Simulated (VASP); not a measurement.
**Band gap of Mg2Si: mesh and cell**

How far does the LDA gap of Mg2Si depend on mesh and cell? The starting structure is a measured crystal structure from the Crystallography Open Database. Cell and atoms stay as given unless a step says otherwise.

Program: VASP 6.6.1. Level of theory: Kohn-Sham DFT with plane waves and PAW; LDA. Results are calculated unless marked as measured.

## (1) The starting structure

The structure is cubic, space group Fm-3m (No. 225). The conventional cell has a = 6.350 Å, b = 6.350 Å, c = 6.350 Å, α = 90.00°, β = 90.00°, γ = 90.00°. Nearest to Si lie 8 Mg at 2.75 Å. Nearest to Mg lie 4 Si at 2.75 Å. Farther neighbours are not listed.

## (2) Reference bands

INCAR reads:

```
SYSTEM = Mg2Si
PREC = Accurate
ENCUT = 350
EDIFF = 1E-06
NELM = 100
ISMEAR = 0
SIGMA = 0.03
LREAL = .FALSE.
ALGO = Normal
GGA = CA
NBANDS = 17
LORBIT = 11
LWAVE = .FALSE.
LCHARG = .FALSE.
KPAR = 4
LASPH = .TRUE.
```

POSCAR reads:

```
Mg2Si
1.0
    0.0000000000      3.1750000000      3.1750000000
    3.1750000000      0.0000000000      3.1750000000
    3.1750000000      3.1750000000      0.0000000000
Si Mg
1 2
Direct
    0.0000000000      0.0000000000      0.0000000000
    0.7500000000      0.7500000000      0.7500000000
    0.2500000000      0.2500000000      0.2500000000
```

KPOINTS reads:

```
Automatic mesh
0
Gamma
6 6 6
0 0 0
```

KPOINTS_OPT reads:

```
Line mode
10
Line-mode
Reciprocal
  0.00000000   0.00000000   0.00000000 GAMMA
  0.50000000   0.00000000   0.50000000 X

  0.50000000   0.00000000   0.50000000 X
  0.50000000   0.25000000   0.75000000 W

  0.50000000   0.25000000   0.75000000 W
  0.37500000   0.37500000   0.75000000 K

  0.37500000   0.37500000   0.75000000 K
  0.00000000   0.00000000   0.00000000 GAMMA

  0.00000000   0.00000000   0.00000000 GAMMA
  0.50000000   0.50000000   0.50000000 L

  0.50000000   0.50000000   0.50000000 L
  0.62500000   0.25000000   0.62500000 U

  0.62500000   0.25000000   0.62500000 U
  0.50000000   0.25000000   0.75000000 W

  0.50000000   0.25000000   0.75000000 W
  0.50000000   0.50000000   0.50000000 L

  0.50000000   0.50000000   0.50000000 L
  0.37500000   0.37500000   0.75000000 K

  0.62500000   0.25000000   0.62500000 U
  0.50000000   0.00000000   0.50000000 X
```

PAW data sets: Si and Mg (LDA family, release 64).

On the command line:

```sh
$ mpirun -np 4 vasp_std
```

The log of the run:

```text
[banner, memory and clock lines left out]
running    4 mpi-ranks, on    1 nodes
 distrk:  each k-point on    1 cores,    4 groups
 distr:  one band on    1 cores,    1 groups

 POSCAR found type information on POSCAR SiMg
 POSCAR found :  2 types and       3 ions
 LDA part: xc-table for (Slater(with rela. corr.)+CA(PZ))
 , standard interpolation
 POSCAR, INCAR and KPOINTS ok, starting setup
 FFT: planning ... GRIDC
 FFT: planning ... GRID_SOFT
 FFT: planning ... GRID
 WAVECAR not read
 entering main loop
       N       E                     dE             d eps       ncg     rms          rms(c)
DAV:   1     0.622220704689E+00    0.62222E+00   -0.20140E+03   544   0.244E+02
DAV:   2    -0.103589064037E+02   -0.10981E+02   -0.10349E+02   760   0.479E+01
DAV:   3    -0.107045532527E+02   -0.34565E+00   -0.34480E+00   633   0.615E+00
DAV:   4    -0.107066011251E+02   -0.20479E-02   -0.20477E-02   741   0.612E-01
DAV:   5    -0.107066190657E+02   -0.17941E-04   -0.17940E-04   660   0.546E-02    0.359E+00
DAV:   6    -0.101668175029E+02    0.53980E+00   -0.85328E-01   633   0.227E+00    0.190E+00
DAV:   7    -0.100892520394E+02    0.77565E-01   -0.29653E-01   689   0.140E+00    0.911E-01
DAV:   8    -0.100845718109E+02    0.46802E-02   -0.14111E-02   598   0.404E-01    0.246E-01
DAV:   9    -0.100842568400E+02    0.31497E-03   -0.88401E-04   608   0.873E-02    0.938E-02
DAV:  10    -0.100842706646E+02   -0.13825E-04   -0.68594E-05   655   0.274E-02    0.459E-02
DAV:  11    -0.100842677697E+02    0.28949E-05   -0.54550E-06   657   0.657E-03    0.135E-02
DAV:  12    -0.100842675017E+02    0.26799E-06   -0.14109E-06   488   0.339E-03
   1 F= -.10084268E+02 E0= -.10084267E+02  d E =-.617654E-06
 Start KPOINTS_OPT (optional k-point list driver)
k-point batch [1-16\100]
       N       E                     dE             ncg
DAV:   1     0.176675639871E+03   -0.19555E+04      544
DAV:   2     0.436288002717E+01   -0.17231E+03      671
DAV:   3    -0.100568075015E+01   -0.53686E+01      680
DAV:   4    -0.103239316311E+01   -0.26712E-01      710
DAV:   5    -0.103261634412E+01   -0.22318E-03      691
DAV:   6    -0.103261909738E+01   -0.27533E-05      735
DAV:   7    -0.103261913429E+01   -0.36910E-07      604
[...]
k-point batch [97-100\100]
       N       E                     dE             ncg
DAV:   1     0.238724868294E+04   -0.77263E+03      136
DAV:   2     0.234270498421E+04   -0.44544E+02      166
DAV:   3     0.234163015413E+04   -0.10748E+01      183
DAV:   4     0.234162363363E+04   -0.65205E-02      168
DAV:   5     0.234162356975E+04   -0.63879E-04      207
DAV:   6     0.234162356879E+04   -0.96376E-06      152
```

It took 12 s on 4 MPI ranks of Intel Xeon Platinum 8375C at 2.90GHz (Ice Lake), shared host; peak memory 0.54 GiB; 44 s of CPU time.

The logs omit lines about the potential files and the build; timing stands in the text.

Parts of OUTCAR (step 2):

```text
ion  position               nearest neighbor table
   1  0.000  0.000  0.000-   2 2.75   2 2.75   2 2.75   3 2.75   3 2.75   3 2.75   3 2.75   2 2.75

  LATTYP: Found a face centered cubic cell.
 ALAT       =     6.3500000000

 Subroutine GETGRP returns: Found 48 space group operations
 (whereof 48 operations were pure point group operations)

The static configuration has the point symmetry O_h .

 Found     16 irreducible k-points:

   k-points           NKPTS =     16   k-points in BZ     NKDIM =     16   number of bands    NBANDS=     17

   dimension x,y,z NGX =    28 NGY =   28 NGZ =   28
   dimension x,y,z NGXF=    56 NGYF=   56 NGZF=   56

   ENCUT  =  350.0 eV  25.72 Ry    5.07 a.u.   6.85  6.85  6.85*2*pi/ulx,y,z

   NELECT =       8.0000    total number of electrons

 k-points in reciprocal lattice and weights: Automatic mesh
   0.00000000  0.00000000  0.00000000       0.005
   0.16666667  0.00000000  0.00000000       0.037
   0.33333333  0.00000000  0.00000000       0.037
   0.50000000  0.00000000  0.00000000       0.019
   0.16666667  0.16666667  0.00000000       0.028
   0.33333333  0.16666667  0.00000000       0.111
   0.50000000  0.16666667  0.00000000       0.111
  -0.33333333  0.16666667  0.00000000       0.111
  -0.16666667  0.16666667  0.00000000       0.056
[...]
-0.33333333  0.33333333  0.16666667       0.111
  -0.33333333  0.50000000  0.16666667       0.056

 average (electrostatic) potential at core
       1 -86.5855       2 -38.2991       3 -38.2991

 E-fermi :   3.5741

 k-point     1 :       0.0000    0.0000    0.0000
  band No.  band energies     occupation
      1      -5.6273      2.00000
      2       3.4968      1.99973
      3       3.4968      1.99973
      4       3.4968      1.99973
      5       5.2412      0.00000
      6       5.9975      0.00000
      7       5.9975      0.00000
      8       5.9975      0.00000
      9       9.1372      0.00000
    ...

 k-point     2 :       0.1667    0.0000    0.0000
  band No.  band energies     occupation
      1      -5.3798      2.00000
      2       1.7677      2.00000
      3       3.2457      2.00000
      4       3.2457      2.00000
      5       5.3120      0.00000
      6       6.4042      0.00000
      7       6.4042      0.00000
      8       7.2213      0.00000
      9       8.3580      0.00000
    ...

 k-point     3 :       0.3333    0.0000    0.0000
  band No.  band energies     occupation
      1      -4.7190      2.00000
      2      -0.2832      2.00000
      3       2.9115      2.00000
      4       2.9115      2.00000
      5       4.8186      0.00000
      6       6.2609      0.00000
      7       6.2609      0.00000
      8       8.6218      0.00000
      9       9.2232      0.00000
    ...

  Total       -1.0502079     -1.0502079     -1.0502079     -0.0000000     -0.0000000      0.0000000
  in kB      -26.2860115    -26.2860115    -26.2860115     -0.0000000     -0.0000000      0.0000000
  external PRESSURE =     -26.2860115 kB  Pullay stress =       0.0000000 kB

  energy-cutoff  :      350.00
  volume of cell :       64.01
      direct lattice vectors                 reciprocal lattice vectors
     0.000000000  3.175000000  3.175000000    -0.157480315  0.157480315  0.157480315
     3.175000000  0.000000000  3.175000000     0.157480315 -0.157480315  0.157480315
     3.175000000  3.175000000  0.000000000     0.157480315  0.157480315 -0.157480315

 POSITION                                       TOTAL-FORCE (eV/Angst)
 -----------------------------------------------------------------------------------
      0.00000      0.00000      0.00000        -0.000000     -0.000000     -0.000000
      4.76250      4.76250      4.76250         0.000000      0.000000      0.000000
      1.58750      1.58750      1.58750        -0.000000     -0.000000      0.000000
 -----------------------------------------------------------------------------------
    total drift:                               -0.000000     -0.000000      0.000000

  FREE ENERGIE OF THE ION-ELECTRON SYSTEM (eV)
  ---------------------------------------------------
  free  energy   TOTEN  =       -10.0842675017 eV

  energy  without entropy=      -10.0842668841  energy(sigma->0) =      -10.08426719

 total charge
# of ion       s       p       d       tot
------------------------------------------
    1        0.762   0.958   0.000   1.720
    2        0.188   0.147   0.024   0.359
    3        0.188   0.147   0.024   0.359
--------------------------------------------------
tot          1.137   1.252   0.048   2.437

[... 3 further parts left out ...]
```

At this level the cell is under a tension of 2.6 GPa, so at these settings it is away from equilibrium.

The reference gap is 0.155 eV.

## (3) Bands with cell and atoms relaxed by LDA

Against step 2 the input has another starting structure. The cell comes from a relaxation at this level, not shown (61.02 Å³).

INCAR is that of step 2.

POSCAR reads:

```
Mg2Si
1.0
    0.0000000000      3.1247543669      3.1247543669
    3.1247543669      0.0000000000      3.1247543669
    3.1247543669      3.1247543669      0.0000000000
Si Mg
1 2
Direct
    0.0000000000      0.0000000000      0.0000000000
    0.7500000000      0.7500000000      0.7500000000
    0.2500000000      0.2500000000      0.2500000000
```

KPOINTS is that of step 2.

KPOINTS_OPT is that of step 2.

On the command line:

```sh
$ mpirun -np 4 vasp_std
```

The log of the run:

```text
[... set-up lines as in an earlier step ...]
 entering main loop
       N       E                     dE             d eps       ncg     rms          rms(c)
DAV:   1     0.624711201290E+00    0.62471E+00   -0.20391E+03   544   0.245E+02
DAV:   2    -0.103860242030E+02   -0.11011E+02   -0.10400E+02   738   0.495E+01
DAV:   3    -0.107355464589E+02   -0.34952E+00   -0.34829E+00   650   0.630E+00
DAV:   4    -0.107374862904E+02   -0.19398E-02   -0.19397E-02   735   0.602E-01
[...]
DAV:  10    -0.101095548637E+02   -0.13306E-04   -0.68972E-05   673   0.274E-02    0.439E-02
DAV:  11    -0.101095515617E+02    0.33020E-05   -0.58575E-06   633   0.680E-03    0.129E-02
DAV:  12    -0.101095512773E+02    0.28442E-06   -0.15375E-06   498   0.356E-03
   1 F= -.10109551E+02 E0= -.10109533E+02  d E =-.358877E-04
 Start KPOINTS_OPT (optional k-point list driver)
k-point batch [1-16\100]
       N       E                     dE             ncg
DAV:   1     0.208765340565E+03   -0.21675E+04      544
DAV:   2     0.336848672980E+02   -0.17508E+03      675
DAV:   3     0.281732744692E+02   -0.55116E+01      703
DAV:   4     0.281432397118E+02   -0.30035E-01      679
DAV:   5     0.281429952756E+02   -0.24444E-03      739
DAV:   6     0.281429923174E+02   -0.29583E-05      662
DAV:   7     0.281429922783E+02   -0.39027E-07      635
[...]
k-point batch [97-100\100]
       N       E                     dE             ncg
DAV:   1     0.271990361627E+04   -0.98669E+03      136
DAV:   2     0.267986282980E+04   -0.40041E+02      166
DAV:   3     0.267897419796E+04   -0.88863E+00      190
DAV:   4     0.267896908469E+04   -0.51133E-02      176
DAV:   5     0.267896903944E+04   -0.45248E-04      183
DAV:   6     0.267896903885E+04   -0.59247E-06      176
```

Run time: 11 s. Hardware: 4 MPI ranks; peak memory 0.54 GiB; 42 s of CPU time.

Parts of OUTCAR (step 3):

```text
  Total        0.0002472      0.0002472      0.0002472     -0.0000000      0.0000000     -0.0000000
  in kB        0.0064908      0.0064908      0.0064908     -0.0000000      0.0000000     -0.0000000
  external PRESSURE =       0.0064908 kB  Pullay stress =       0.0000000 kB

 POSITION                                       TOTAL-FORCE (eV/Angst)
 -----------------------------------------------------------------------------------
      0.00000      0.00000      0.00000        -0.000000      0.000000     -0.000000
      4.68713      4.68713      4.68713        -0.000000     -0.000000     -0.000000
      1.56238      1.56238      1.56238         0.000000     -0.000000      0.000000
 -----------------------------------------------------------------------------------
    total drift:                               -0.000000     -0.000000      0.000000

  FREE ENERGIE OF THE ION-ELECTRON SYSTEM (eV)
  ---------------------------------------------------
  free  energy   TOTEN  =       -10.1095512773 eV

  energy  without entropy=      -10.1095153896  energy(sigma->0) =      -10.10953333

[... 1 part as in an earlier step ...]

[... 2 further parts left out ...]
[key lines of the parts left out:]
E-fermi :   3.8480
```

With cell and atoms relaxed by LDA the gap is 0.096 eV, -0.058 eV from the reference.

## (4) Bands with an 8×8×8 mesh

Against step 2 the input has an 8×8×8 mesh.

INCAR is that of step 3.

POSCAR reads:

```
Mg2Si
1.0
    0.0000000000      3.1750000000      3.1750000000
    3.1750000000      0.0000000000      3.1750000000
    3.1750000000      3.1750000000      0.0000000000
Si Mg
1 2
Direct
    0.0000000000      0.0000000000      0.0000000000
    0.7500000000      0.7500000000      0.7500000000
    0.2500000000      0.2500000000      0.2500000000
```

KPOINTS reads:

```
Automatic mesh
0
Gamma
8 8 8
0 0 0
```

KPOINTS_OPT is that of step 3.

On the command line:

```sh
$ mpirun -np 4 vasp_std
```

The log of the run:

```text
[... set-up lines as in an earlier step ...]
 entering main loop
       N       E                     dE             d eps       ncg     rms          rms(c)
DAV:   1     0.115531800106E+01    0.11553E+01   -0.20093E+03   986   0.245E+02
DAV:   2    -0.103133599287E+02   -0.11469E+02   -0.10809E+02  1344   0.498E+01
DAV:   3    -0.107138381599E+02   -0.40048E+00   -0.39895E+00  1178   0.658E+00
DAV:   4    -0.107162153487E+02   -0.23772E-02   -0.23770E-02  1359   0.645E-01
[...]
DAV:  10    -0.101040369162E+02   -0.15870E-04   -0.99230E-05  1273   0.320E-02    0.528E-02
DAV:  11    -0.101040325845E+02    0.43318E-05   -0.81768E-06  1159   0.815E-03    0.155E-02
DAV:  12    -0.101040321169E+02    0.46755E-06   -0.18621E-06  1074   0.386E-03
   1 F= -.10104032E+02 E0= -.10104032E+02  d E =-.125312E-06
 Start KPOINTS_OPT (optional k-point list driver)
k-point batch [1-29\100]
       N       E                     dE             ncg
DAV:   1     0.215630496706E+03   -0.49236E+04      986
DAV:   2    -0.671102170698E+02   -0.28274E+03     1309
DAV:   3    -0.755490805171E+02   -0.84389E+01     1294
DAV:   4    -0.755940621852E+02   -0.44982E-01     1240
DAV:   5    -0.755944303864E+02   -0.36820E-03     1324
DAV:   6    -0.755944348908E+02   -0.45044E-05     1280
DAV:   7    -0.755944349475E+02   -0.56730E-07     1085
[...]
k-point batch [88-100\100]
       N       E                     dE             ncg
DAV:   1     0.329395229728E+04   -0.26476E+04      442
DAV:   2     0.316316629760E+04   -0.13079E+03      583
DAV:   3     0.316007524321E+04   -0.30911E+01      598
DAV:   4     0.316005865255E+04   -0.16591E-01      564
DAV:   5     0.316005850815E+04   -0.14440E-03      577
DAV:   6     0.316005850629E+04   -0.18648E-05      564
DAV:   7     0.316005850626E+04   -0.25860E-07      497
```

Wall time 10 s (4 MPI ranks); peak memory 0.59 GiB.

OUTCAR, selected parts (step 4):

```text
  Total       -1.0419238     -1.0419238     -1.0419238     -0.0000000     -0.0000000     -0.0000000
  in kB      -26.0786642    -26.0786642    -26.0786642     -0.0000000     -0.0000000     -0.0000000
  external PRESSURE =     -26.0786642 kB  Pullay stress =       0.0000000 kB

 POSITION                                       TOTAL-FORCE (eV/Angst)
 -----------------------------------------------------------------------------------
      0.00000      0.00000      0.00000        -0.000000      0.000000      0.000000
      4.76250      4.76250      4.76250        -0.000000     -0.000000      0.000000
      1.58750      1.58750      1.58750         0.000000      0.000000     -0.000000
 -----------------------------------------------------------------------------------
    total drift:                               -0.000000     -0.000000      0.000000

  FREE ENERGIE OF THE ION-ELECTRON SYSTEM (eV)
  ---------------------------------------------------
  free  energy   TOTEN  =       -10.1040321169 eV

  energy  without entropy=      -10.1040319916  energy(sigma->0) =      -10.10403205

[... 1 part as in an earlier step ...]

[... 2 further parts left out ...]
[key lines of the parts left out:]
E-fermi :   3.5694
```

With an 8×8×8 mesh the gap is 0.163 eV, +0.008 eV from the reference.

## (5) The runs compared

| run | gap (eV) | change (eV) | core minutes |
| --- | --- | --- | --- |
| reference | 0.155 | - | 0.773 |
| cell and atoms relaxed by LDA | 0.096 | -0.058 | 0.733 |
| an 8×8×8 mesh | 0.163 | 0.008 | 0.693 |

Core minutes are wall time times ranks of the run shown, on a shared host.

## (6) What came out

```json
{"reference gap": "0.155 eV", "gap with cell and atoms relaxed by LDA": "0.096 eV", "gap with an 8×8×8 mesh": "0.163 eV"}
```

Among the runs that read a gap along the path, the one with cell and atoms relaxed by LDA moves it most, by -0.058 eV. On finer settings it changes by +0.008 eV with an 8×8×8 mesh. The functional's own error isn't tested here. Further runs on this material are not shown.

[Lines on the potential files, build, host, timing and source positions are cut from VASP's logs without a mark.]

[Logs are printed without paths, hosts, clocks, repeated set-up lines and the standing remarks that a program may print on its own settings, such as how far it seeks lower states.]

[Hosts, paths, dates, database ids (printed as entryN), source tags and the programs' standing remarks are cut or masked in the printed files.]
